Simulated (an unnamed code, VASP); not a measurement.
# Cross-check of MgF2 (Sellaite) between VASP and the unnamed code, part 3 of 3

Aim: how closely do two programs agree when they are given the same cell, functional and k mesh? The cell is taken from a series of runs on this material, whose earlier steps may have relaxed, scaled, displaced or heated it; both programs get it as it stands.

VASP 6.6.1 and the unnamed code.

So far: The structure; the unnamed code: zone-centre phonons, PBEsol; VASP: zone-centre phonons, PBEsol.

## (3) VASP: zone-centre phonons, PBEsol (continued)

Level of this step: PBEsol; plane waves and PAW (F, Mg) (VASP).

Numbers of over 12 decimals in the logs are rounded to 6 here.

Parts of OUTCAR (step 3):

```text
ion  position               nearest neighbor table
   1  0.304  0.304  0.000-   5 1.95   6 2.00   6 2.00
   2  0.196  0.804  0.500-   6 1.95   5 2.00   5 2.00
   3  0.696  0.696  0.000-   5 1.95   6 2.00   6 2.00
   4  0.804  0.196  0.500-   6 1.95   5 2.00   5 2.00
   5  0.000  0.000  0.000-   1 1.95   3 1.95   2 2.00   4 2.00   2 2.00   4 2.00   6 3.57   6 3.57
                             6 3.57   6 3.57   6 3.57   6 3.57   6 3.57   6 3.57
   6  0.500  0.500  0.500-   2 1.95   4 1.95   3 2.00   1 2.00   1 2.00   3 2.00   5 3.57   5 3.57
                             5 3.57   5 3.57   5 3.57   5 3.57   5 3.57   5 3.57

  LATTYP: Found a simple tetragonal cell.
 ALAT       =     4.5472751495
 C/A-ratio  =     0.6828912431

 Subroutine GETGRP returns: Found 16 space group operations
 (whereof  8 operations were pure point group operations)

The static configuration has the point symmetry D_2h.
 The point group associated with its full space group is D_4h.

 Found     75 irreducible k-points:

   k-points           NKPTS =     75   k-points in BZ     NKDIM =     75   number of bands    NBANDS=     22

   dimension x,y,z NGX =    36 NGY =   36 NGZ =   28
   dimension x,y,z NGXF=    72 NGYF=   72 NGZF=   56

   ENCUT  =  600.0 eV  44.10 Ry    6.64 a.u.   9.08  9.08  6.20*2*pi/ulx,y,z

   NELECT =      32.0000    total number of electrons

 k-points in reciprocal lattice and weights: Automatic mesh
   0.00000000  0.00000000  0.00000000       0.002
   0.12500000  0.00000000  0.00000000       0.008
   0.25000000  0.00000000  0.00000000       0.008
   0.37500000  0.00000000  0.00000000       0.008
   0.50000000  0.00000000  0.00000000       0.004
   0.12500000  0.12500000  0.00000000       0.008
   0.25000000  0.12500000  0.00000000       0.016
   0.37500000  0.12500000  0.00000000       0.016
   0.50000000  0.12500000  0.00000000       0.008
[...]
2    -0.02865     1.95964     0.00000
    3     0.00000     0.00000     2.06885

 Eigenvectors and eigenvalues of the dynamical matrix
 ----------------------------------------------------

   1 f  =   15.813732 THz    99.360609 2PiTHz  527.489322 cm-1    65.400311 meV
             X         Y         Z           dx          dy          dz
      1.381733  1.381733  0.000000    -0.353553   -0.353553   -0.000000
      0.891905  3.655370  1.552647    -0.353553    0.353553    0.000000
      3.165542  3.165542  0.000000     0.353553    0.353553    0.000000
      3.655370  0.891905  1.552647     0.353553   -0.353553   -0.000000
      0.000000  0.000000  0.000000     0.000000    0.000000   -0.000000
      2.273638  2.273638  1.552647    -0.000000    0.000000    0.000000

   2 f  =   14.377834 THz    90.338594 2PiTHz  479.592911 cm-1    59.461916 meV
             X         Y         Z           dx          dy          dz
      1.381733  1.381733  0.000000     0.241252    0.156109    0.000000
      0.891905  3.655370  1.552647    -0.349722    0.297444   -0.000000
      3.165542  3.165542  0.000000     0.241252    0.156109    0.000000
      3.655370  0.891905  1.552647    -0.349722    0.297444    0.000000
      0.000000  0.000000  0.000000    -0.091676   -0.355593   -0.000000
      2.273638  2.273638  1.552647     0.283202   -0.445247   -0.000000

   3 f  =   14.377834 THz    90.338594 2PiTHz  479.592911 cm-1    59.461916 meV
             X         Y         Z           dx          dy          dz
      1.381733  1.381733  0.000000    -0.297444   -0.349722    0.000000
      0.891905  3.655370  1.552647    -0.156109    0.241252   -0.000000
      3.165542  3.165542  0.000000    -0.297444   -0.349722    0.000000
      3.655370  0.891905  1.552647    -0.156109    0.241252    0.000000
      0.000000  0.000000  0.000000     0.445247    0.283202   -0.000000
      2.273638  2.273638  1.552647     0.355593   -0.091676   -0.000000

   4 f  =   12.926832 THz    81.221679 2PiTHz  431.192692 cm-1    53.461056 meV
             X         Y         Z           dx          dy          dz
      1.381733  1.381733  0.000000    -0.353553   -0.353553   -0.000000
      0.891905  3.655370  1.552647     0.353553   -0.353553   -0.000000
      3.165542  3.165542  0.000000     0.353553    0.353553    0.000000
      3.655370  0.891905  1.552647    -0.353553    0.353553    0.000000
      0.000000  0.000000  0.000000    -0.000000    0.000000    0.000000
      2.273638  2.273638  1.552647     0.000000   -0.000000   -0.000000

   5 f  =   12.840104 THz    80.676750 2PiTHz  428.299752 cm-1    53.102377 meV
             X         Y         Z           dx          dy          dz
      1.381733  1.381733  0.000000    -0.000000   -0.000000   -0.376144
      0.891905  3.655370  1.552647     0.000000    0.000000    0.376144
      3.165542  3.165542  0.000000    -0.000000   -0.000000   -0.376144
      3.655370  0.891905  1.552647     0.000000    0.000000    0.376144
      0.000000  0.000000  0.000000    -0.000000   -0.000000   -0.465866
      2.273638  2.273638  1.552647     0.000000    0.000000    0.465866

   6 f  =   12.484674 THz    78.443520 2PiTHz  416.443895 cm-1    51.632439 meV
             X         Y         Z           dx          dy          dz
      1.381733  1.381733  0.000000     0.155293    0.066903   -0.000000
      0.891905  3.655370  1.552647    -0.140352   -0.007666    0.000000
      3.165542  3.165542  0.000000     0.155293    0.066903   -0.000000
      3.655370  0.891905  1.552647    -0.140352   -0.007666    0.000000
      0.000000  0.000000  0.000000     0.636337    0.111493   -0.000000
      2.273638  2.273638  1.552647    -0.662737   -0.216163    0.000000

   7 f  =   12.484674 THz    78.443520 2PiTHz  416.443895 cm-1    51.632439 meV
             X         Y         Z           dx          dy          dz
      1.381733  1.381733  0.000000    -0.007666    0.140352   -0.000000
      0.891905  3.655370  1.552647     0.066903   -0.155293    0.000000
      3.165542  3.165542  0.000000    -0.007666    0.140352   -0.000000
      3.655370  0.891905  1.552647     0.066903   -0.155293    0.000000
      0.000000  0.000000  0.000000    -0.216163    0.662737   -0.000000
      2.273638  2.273638  1.552647     0.111493   -0.636337    0.000000

   8 f  =   11.941086 THz    75.028057 2PiTHz  398.311759 cm-1    49.384342 meV
             X         Y         Z           dx          dy          dz
      1.381733  1.381733  0.000000     0.000000   -0.000000    0.312382
      0.891905  3.655370  1.552647    -0.000000    0.000000    0.312382
      3.165542  3.165542  0.000000     0.000000   -0.000000    0.312382
      3.655370  0.891905  1.552647    -0.000000    0.000000    0.312382
      0.000000  0.000000  0.000000     0.000000   -0.000000   -0.552118
      2.273638  2.273638  1.552647    -0.000000    0.000000   -0.552118

   9 f  =    8.776151 THz    55.142182 2PiTHz  292.740883 cm-1    36.295227 meV
             X         Y         Z           dx          dy          dz
      1.381733  1.381733  0.000000     0.000000   -0.000000    0.025457
      0.891905  3.655370  1.552647     0.000000    0.000000    0.706648
      3.165542  3.165542  0.000000    -0.000000    0.000000   -0.025457
      3.655370  0.891905  1.552647    -0.000000   -0.000000   -0.706648
      0.000000  0.000000  0.000000    -0.000000    0.000000    0.000000
      2.273638  2.273638  1.552647     0.000000    0.000000   -0.000000

  10 f  =    8.776151 THz    55.142182 2PiTHz  292.740883 cm-1    36.295227 meV
             X         Y         Z           dx          dy          dz
      1.381733  1.381733  0.000000    -0.000000    0.000000    0.706648
      0.891905  3.655370  1.552647    -0.000000   -0.000000   -0.025457
      3.165542  3.165542  0.000000     0.000000   -0.000000   -0.706648
      3.655370  0.891905  1.552647     0.000000    0.000000    0.025457
      0.000000  0.000000  0.000000     0.000000    0.000000    0.000000
      2.273638  2.273638  1.552647     0.000000    0.000000   -0.000000

  11 f  =    8.747875 THz    54.964522 2PiTHz  291.797715 cm-1    36.178290 meV
             X         Y         Z           dx          dy          dz
      1.381733  1.381733  0.000000     0.353553   -0.353553    0.000000
      0.891905  3.655370  1.552647     0.353553    0.353553   -0.000000
      3.165542  3.165542  0.000000    -0.353553    0.353553   -0.000000
      3.655370  0.891905  1.552647    -0.353553   -0.353553    0.000000
      0.000000  0.000000  0.000000    -0.000000    0.000000   -0.000000
      2.273638  2.273638  1.552647    -0.000000    0.000000    0.000000

  12 f  =    6.957270 THz    43.713815 2PiTHz  232.069538 cm-1    28.772943 meV
             X         Y         Z           dx          dy          dz
      1.381733  1.381733  0.000000    -0.233916    0.019028    0.000000
      0.891905  3.655370  1.552647     0.420517    0.349972   -0.000000
      3.165542  3.165542  0.000000    -0.233916    0.019028   -0.000000
      3.655370  0.891905  1.552647     0.420517    0.349972   -0.000000
      0.000000  0.000000  0.000000    -0.057599   -0.269966   -0.000000
      2.273638  2.273638  1.552647    -0.269675   -0.377212    0.000000

  13 f  =    6.957270 THz    43.713815 2PiTHz  232.069538 cm-1    28.772943 meV
             X         Y         Z           dx          dy          dz
      1.381733  1.381733  0.000000    -0.349972    0.420517    0.000000
      0.891905  3.655370  1.552647    -0.019028   -0.233916    0.000000
      3.165542  3.165542  0.000000    -0.349972    0.420517   -0.000000
      3.655370  0.891905  1.552647    -0.019028   -0.233916   -0.000000
      0.000000  0.000000  0.000000     0.377212   -0.269675    0.000000
      2.273638  2.273638  1.552647     0.269966   -0.057599    0.000000
    [... 43 further lines ...]
      0.000000  0.000000  0.000000     0.044078   -0.440671   -0.000000
      2.273638  2.273638  1.552647     0.043612   -0.440625   -0.000000

 MACROSCOPIC STATIC DIELECTRIC TENSOR IONIC CONTRIBUTION
 ------------------------------------------------------
           3.590633    -0.000000    -0.000000
          -0.000000     3.590633    -0.000000
          -0.000000    -0.000000     2.789615
 ------------------------------------------------------

 ELASTIC MODULI CONTR FROM IONIC RELAXATION (kBar)
 Direction    XX          YY          ZZ          XY          YZ          ZX
 --------------------------------------------------------------------------------
 XX         -37.4704     36.0822      7.6814      0.0000     -0.0000      0.0000
 YY          36.0822    -37.4704      7.6814     -0.0000      0.0000     -0.0000
 ZZ           7.6814      7.6814    -85.0062     -0.0000      0.0000     -0.0000
 XY           0.0000     -0.0000     -0.0000    -10.4792      0.0000     -0.0000
 YZ          -0.0000      0.0000      0.0000      0.0000   -100.9996      0.0000
 ZX           0.0000     -0.0000     -0.0000     -0.0000      0.0000   -100.4580
 --------------------------------------------------------------------------------

 PIEZOELECTRIC TENSOR IONIC CONTR  for field in x, y, z        (C/m^2)
          XX          YY          ZZ          XY          YZ          ZX
  --------------------------------------------------------------------------------
  x     0.00000    -0.00000    -0.00000    -0.00000     0.00000     0.00000
  y    -0.00000     0.00000     0.00000     0.00000    -0.00000    -0.00000
  z    -0.00000     0.00000    -0.00000    -0.00000     0.00000     0.00000
```

## (4) Differences

Known differences besides the potentials themselves: fixed occupations in the unnamed code, narrow Gaussian smearing in VASP; the data sets hold 48 valence electrons in the unnamed code (on its PAW soft_1 files) and 32 in VASP; the cutoff is 420 eV in the unnamed code and 600 eV in VASP; the unnamed code makes its cores anew for this functional, VASP keeps those of its PBE data sets. Total energies have different zeros and are not compared.

The two programs side by side:

```
                                     quantity  unnamed  VASP  difference
                                        ε∞ xx    2.03   1.99     +2.06 %
                                        ε∞ yy    2.03   1.99     +2.06 %
                                        ε∞ zz    2.08   2.03     +2.28 %
 Born charge of F1 (mean of the diagonal) (e)   -1.00  -1.00       -0.01
Born charge of Mg5 (mean of the diagonal) (e)    2.01   2.00       +0.01
                        optical mode 1 (cm⁻¹)    65.1   76.5    -14.93 %
                        optical mode 2 (cm⁻¹)   203.7  205.9     -1.06 %
                   optical mode 3 to 4 (cm⁻¹)   227.6  232.1     -1.92 %
                        optical mode 5 (cm⁻¹)   287.9  291.8     -1.35 %
                   optical mode 6 to 7 (cm⁻¹)   291.8  292.7     -0.31 %
                        optical mode 8 (cm⁻¹)   397.6  398.3     -0.17 %
                  optical mode 9 to 10 (cm⁻¹)   415.1  416.4     -0.33 %
                       optical mode 11 (cm⁻¹)   427.6  428.3     -0.17 %
                       optical mode 12 (cm⁻¹)   429.3  431.2     -0.44 %
                 optical mode 13 to 14 (cm⁻¹)   477.6  479.6     -0.42 %
                       optical mode 15 (cm⁻¹)   525.8  527.5     -0.32 %
```

Modes are paired by rising frequency, not by their patterns, so a pair may set unlike modes beside each other; they are those without the splitting of longitudinal modes.

## (5) Results

| Property | Result |
| --- | --- |
| r.m.s. difference of the optical zone-centre modes, each program's sorted by frequency (zone-centre phonons, PBEsol) | 3.8 cm⁻¹ |
| difference in optical mode 1 (zone-centre phonons, PBEsol) | -14.9 % |

The r.m.s. difference of the optical zone-centre modes, each program's sorted by frequency is 3.8 cm⁻¹ (zone-centre phonons, PBEsol). The data sets hold unlike numbers of valence electrons (48 in the unnamed code and 32 in VASP), so part of the differences may come from the potentials. Among the rows given in per cent, the largest difference of the zone-centre phonons, PBEsol pair is in optical mode 1, -14.9 %. What causes the difference of the zone-centre phonons, PBEsol pair stays open here. Such differences can come from data sets, numerical settings and the points named under the comparisons, not from the functional's error against experiment.

Run times and hardware (PBEsol, MgF2, 6 atoms, k-mesh 8×8×8), on shared hosts:

| program | run | cutoff | hardware | wall time |
| --- | --- | --- | --- | --- |
| VASP | DFPT phonons and dielectric response | 600 eV | 2 MPI ranks of Intel Xeon 6975P-C (Granite Rapids) | not given |
| unnamed code | DFPT phonons | 420 eV | 4 threads of Arm Neoverse V2 | 82 s |

[Lines on the potential files, build, host, timing and source positions are cut from VASP's logs without a mark.]

[Logs are printed without paths, hosts, clocks, repeated set-up lines and the standing remarks that a program may print on its own settings, such as how far it seeks lower states.]

[Hosts, paths, dates, database ids (printed as entryN), source tags and the programs' standing remarks are cut or masked in the printed files.]

[VASP runs that did not converge can be left out without a line of their own.]
